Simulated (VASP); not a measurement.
# MgGeP2 (I-42d) in VASP: reference runs

Reference runs on MgGeP2: the cell as given.

All numbers are computed with VASP 6.6.1; they aren't measurements. Logs are shortened: lines on timing, memory, paths and dates and some standing lists are left out, and cuts for length are marked.

## (1) Starting point

Symmetry: I-42d, No. 122, tetragonal system. The conventional cell has a = 5.759 Å, b = 5.759 Å, c = 10.624 Å, α = 90.00°, β = 90.00°, γ = 90.00°. Around Ge (site symmetry -4) lie 4 P at 2.33 Å. P (site symmetry 2) is surrounded by 2 Ge at 2.33 Å and 2 Mg at 2.54 Å. Mg (site symmetry -4) has 4 P at 2.54 Å as nearest neighbours.

The cell comes from a database or a generator and needn't be the stable form of this composition.

## (2) Single point, PBE

File INCAR:

```
SYSTEM = MgGeP2
PREC = Accurate
ENCUT = 520
EDIFF = 1E-7
ISMEAR = -1
SIGMA = 0.05
LREAL = .False.
LASPH = .True.
NELM = 60
ALGO = Normal
ISIF = 2
LWAVE = .False.
LCHARG = .True.
GGA = PE
LELF = .True.
LVHAR = .True.
NBANDS = 36
```

File KPOINTS:

```
regular mesh
0
Gamma
  7 7 7
  0 0 0
```

File POSCAR:

```
MgGeP2
1.0
   -2.8796417686      2.8796417686      5.3120331278
    2.8796417686     -2.8796417686      5.3120331278
    2.8796417686      2.8796417686     -5.3120331278
Ge P Mg
2 4 2
Direct
    0.7500000000      0.2500000000      0.5000000000
    0.0000000000      0.0000000000      0.0000000000
    0.6554368600      0.1250000000      0.0304368600
    0.0945631400      0.6250000000      0.9695631400
    0.3750000000      0.3445631400      0.4695631400
    0.8750000000      0.9054368600      0.5304368600
    0.2500000000      0.7500000000      0.5000000000
    0.5000000000      0.5000000000      0.0000000000
```

Potentials or basis: VASP PAW PBE potentials, release 64 (Ge_d, P, Mg).

Started as:

```console
$ cat potpaw_PBE.64/Ge_d/POTCAR potpaw_PBE.64/P/POTCAR potpaw_PBE.64/Mg/POTCAR > POTCAR
$ mpirun -np 1 vasp_std > vasp.out
```

OUTCAR:

```text
SYSTEM = MgGeP2
   PREC = Accurate
   ENCUT = 520
   EDIFF = 1E-7
   ISMEAR = -1
   LREAL = .False.
   LASPH = .True.
   NELM = 60
   ISIF = 2
   GGA = PE

 ion  position               nearest neighbor table
   1  0.750  0.250  0.500-   3 2.33   5 2.33   4 2.33   6 2.33
   2  0.000  0.000  0.000-   4 2.33   6 2.33   5 2.33   3 2.33
   3  0.655  0.125  0.030-   1 2.33   2 2.33   8 2.54   7 2.54
   4  0.095  0.625  0.970-   2 2.33   1 2.33   7 2.54   8 2.54
   5  0.375  0.345  0.470-   1 2.33   2 2.33   8 2.54   7 2.54
   6  0.875  0.905  0.530-   2 2.33   1 2.33   7 2.54   8 2.54
   7  0.250  0.750  0.500-   3 2.54   5 2.54   6 2.54   4 2.54
   8  0.500  0.500  0.000-   6 2.54   3 2.54   4 2.54   5 2.54

  LATTYP: Found a body centered tetragonal cell.
 ALAT       =     5.7592835372
 C/A-ratio  =     1.8446854000

  Lattice vectors:

 A1 = (  -2.8796417686,   2.8796417686,   5.3120331278)
 A2 = (   2.8796417686,  -2.8796417686,   5.3120331278)
 A3 = (   2.8796417686,   2.8796417686,  -5.3120331278)

Analysis of symmetry for initial positions (statically):
=====================================================================
 Subroutine PRICEL returns:
 Original cell was already a primitive cell.

 Routine SETGRP: Setting up the symmetry group for a
 body centered tetragonal supercell.

 Subroutine GETGRP returns: Found  8 space group operations
 (whereof  4 operations were pure point group operations)
 out of a pool of 16 trial point group operations.

The static configuration has the point symmetry S_4 .
 The point group associated with its full space group is D_2d.

Analysis of symmetry for dynamics (positions and initial velocities):
=====================================================================
 Subroutine PRICEL returns:
 Original cell was already a primitive cell.

 Routine SETGRP: Setting up the symmetry group for a
 body centered tetragonal supercell.

 Subroutine GETGRP returns: Found  8 space group operations
 (whereof  4 operations were pure point group operations)
 out of a pool of 16 trial point group operations.

The dynamic configuration has the point symmetry S_4 .
 The point group associated with its full space group is D_2d.

 Subroutine INISYM returns: Found  8 space group operations
 (whereof  4 operations are pure point group operations),
 and found     1 'primitive' translations

----------------------------------------------------------------------------------------

                                     Primitive cell

[... 110 lines left out ...]
   POTIM  = 0.5000    time-step for ionic-motion
   TEBEG  =    0.0;   TEEND  =   0.0 temperature during run
   PSTRESS=    0.0 pullay stress
   NELECT =      52.0000    total number of electrons
   NUPDOWN=      -1.0000    fix difference up-down
   EMIN   =  10.00;   EMAX   =-10.00  energy-range for DOS
   EFERMI =   0.00;   METHOD = LEGACY
   ISMEAR =    -1;   SIGMA  =   0.05  broadening in eV -4-tet -1-fermi 0-gaus
   EFERMI_NEDOS =   21; number of points for ismear=-14 and -15
   IALGO  =     38    algorithm
   IMIX   =      4    mixing-type and parameters
     AMIX     =   0.40;   BMIX     =  1.00
     AMIX_MAG =   1.60;   BMIX_MAG =  1.00
  volume/ion in A,a.u.               =      22.02       148.63
  Fermi-wavevector in a.u.,A,eV,Ry     =   1.089959  2.059723 16.163857  1.188010
  Thomas-Fermi vector in A             =   2.226173
   LORBIT       =      0    0 simple, 1 ext, 2 COOP (PROOUT), +10 PAW based schemes
   GGA     = PE    functional components
   LHFCALC =     F    Hartree Fock is set to
   AEXX    =    0.0000 exact exchange contribution
   IVDW    =     0    specifies the selected vdW correction
   LEPSILON=     F    determine dielectric tensor
   LRPA    =     F    only Hartree local field effects (RPA)
 non-spin polarized calculation
  energy-cutoff  :      520.00
  volume of cell :      176.20
 maximum number of plane-waves:      4773
 NGX is ok and might be reduce to    50
   NGX = 25   NGY = 25   NGZ = 25

 number of electron      51.9999986 magnetization

 Free energy of the ion-electron system (eV)
  ---------------------------------------------------
  ext. energy  EPLUGINS =         0.00000000
  ---------------------------------------------------
  free energy    TOTEN  =       -36.13718232 eV

  energy without entropy =      -36.13718231  energy(sigma->0) =      -36.13718232

 E-fermi :   4.3082     XC(G=0):  -9.0993

 val. band max:        3.5889080887   @ k =   0.0000   0.0000   0.0000
 cond. band min:       5.0660192151   @ k =   0.0000   0.0000   0.0000
 fundamental gap:      1.4771111264
 Fermi energy:         4.3081812207

 k-point     1 :       0.0000    0.0000    0.0000
  band No.  band energies     occupation
      1     -20.8891      2.00000
      2     -20.8890      2.00000
      3     -20.8890      2.00000
      4     -20.8835      2.00000
      5     -20.8799      2.00000
      6     -20.8799      2.00000
[... 925 lines left out ...]
     35       8.7581      0.00000
     36       8.9039      0.00000

 [... further k-points ...]

------------------------ aborting loop because EDIFF is reached ----------------------------------------

  FORCE on cell =-STRESS in cart. coord.  units (eV):
  Direction    XX          YY          ZZ          XY          YZ          ZX
  --------------------------------------------------------------------------------------
  -------------------------------------------------------------------------------------
  Total        1.8977641      1.8977641      1.7291803      0.0000000      0.0000000      0.0000000
  in kB       17.2565950     17.2565950     15.7236427      0.0000000      0.0000000      0.0000000
  external PRESSURE =      16.7456109 kB  Pullay stress =       0.0000000 kB

 VOLUME and BASIS-vectors are now :
 -----------------------------------------------------------------------------
  energy-cutoff  :      520.00
  volume of cell :      176.20
      direct lattice vectors                 reciprocal lattice vectors
    -2.879641769  2.879641769  5.312033128     0.000000000  0.173632709  0.094125919
     2.879641769 -2.879641769  5.312033128     0.173632709  0.000000000  0.094125919
     2.879641769  2.879641769 -5.312033128     0.173632709  0.173632709  0.000000000

 POSITION                                       TOTAL-FORCE (eV/Angst)
 -----------------------------------------------------------------------------------
     -0.00000      2.87964      2.65602        -0.000000      0.000000     -0.000000
      0.00000      0.00000      0.00000        -0.000000      0.000000      0.000000
     -1.43982      1.61512      3.98402        -0.000000     -0.153618     -0.000000
      4.31946      1.26453     -1.32801        -0.000000      0.153618     -0.000000
      1.26453      1.43982      1.32801         0.153618      0.000000     -0.000000
      1.61512      1.43982      6.64004        -0.153618     -0.000000     -0.000000
      2.87964     -0.00000      2.65602        -0.000000      0.000000     -0.000000
      0.00000      0.00000      5.31203        -0.000000     -0.000000     -0.000000
 -----------------------------------------------------------------------------------
    total drift:                                0.000006      0.000006      0.000002

  FREE ENERGIE OF THE ION-ELECTRON SYSTEM (eV)
  ---------------------------------------------------
  free  energy   TOTEN  =       -36.1371823230 eV

  energy  without entropy=      -36.1371823118  energy(sigma->0) =      -36.13718232
```

OSZICAR:

```text
N       E                     dE             d eps       ncg     rms          rms(c)
DAV:   1     0.437103965965E+03    0.43710E+03   -0.23043E+04  3664   0.230E+03
DAV:   2     0.408868745967E+02   -0.39622E+03   -0.37602E+03  2920   0.681E+02
DAV:   3    -0.329141996332E+02   -0.73801E+02   -0.72370E+02  3320   0.159E+02
DAV:   4    -0.372556863543E+02   -0.43415E+01   -0.43196E+01  3704   0.458E+01
DAV:   5    -0.373672909228E+02   -0.11160E+00   -0.11148E+00  3556   0.753E+00    0.867E+00
DAV:   6    -0.362746695073E+02    0.10926E+01   -0.18473E+00  3964   0.767E+00    0.550E+00
DAV:   7    -0.361350289482E+02    0.13964E+00   -0.83062E-01  3284   0.296E+00    0.224E+00
DAV:   8    -0.361352021467E+02   -0.17320E-03   -0.56727E-02  4068   0.201E+00    0.441E-01
DAV:   9    -0.361366081672E+02   -0.14060E-02   -0.69435E-03  3856   0.817E-01    0.135E-01
DAV:  10    -0.361369583169E+02   -0.35015E-03   -0.70453E-04  3812   0.149E-01    0.635E-02
DAV:  11    -0.361371783772E+02   -0.22006E-03   -0.27811E-04  3192   0.120E-01    0.126E-02
DAV:  12    -0.361371807123E+02   -0.23352E-05   -0.15816E-05  3740   0.256E-02    0.128E-02
DAV:  13    -0.361371826119E+02   -0.18996E-05   -0.50909E-06  3180   0.115E-02    0.709E-03
DAV:  14    -0.361371823356E+02    0.27628E-06   -0.38946E-07  3356   0.481E-03    0.246E-03
DAV:  15    -0.361371823230E+02    0.12667E-07   -0.59843E-08  1872   0.178E-03
   1 F= -.36137182E+02 E0= -.36137182E+02  d E =-.112032E-07
```

stdout:

```text
POSCAR found type information on POSCAR GeP Mg
 POSCAR found :  3 types and       8 ions
 scaLAPACK will be used
 LDA part: xc-table for (Slater+PW92), standard interpolation
 POSCAR, INCAR and KPOINTS ok, starting setup
 FFT: planning ... GRIDC
 FFT: planning ... GRID_SOFT
 FFT: planning ... GRID
 WAVECAR not read
 entering main loop
```

Run time: 5.4 min. Hardware: 1 thread of Intel Xeon Platinum 8488C (Sapphire Rapids), shared host; peak memory 0.47 GiB.

Results:

```
Free energy            : -36.1372 eV
Pressure               : 1.7 GPa
Largest force          : 0.154 eV/Å
Band gap on the k mesh : 1.48 eV, direct
```

Forces in eV/Å, atoms in the order of the input:
```
Ge   0.000  0.000  0.000
Ge   0.000  0.000  0.000
P    0.000 -0.154  0.000
P    0.000  0.154  0.000
P    0.154  0.000  0.000
P   -0.154  0.000  0.000
Mg   0.000  0.000  0.000
Mg   0.000  0.000  0.000
```

Caveat: an odd mesh through Γ misses points on the zone boundary, where band edges often lie.
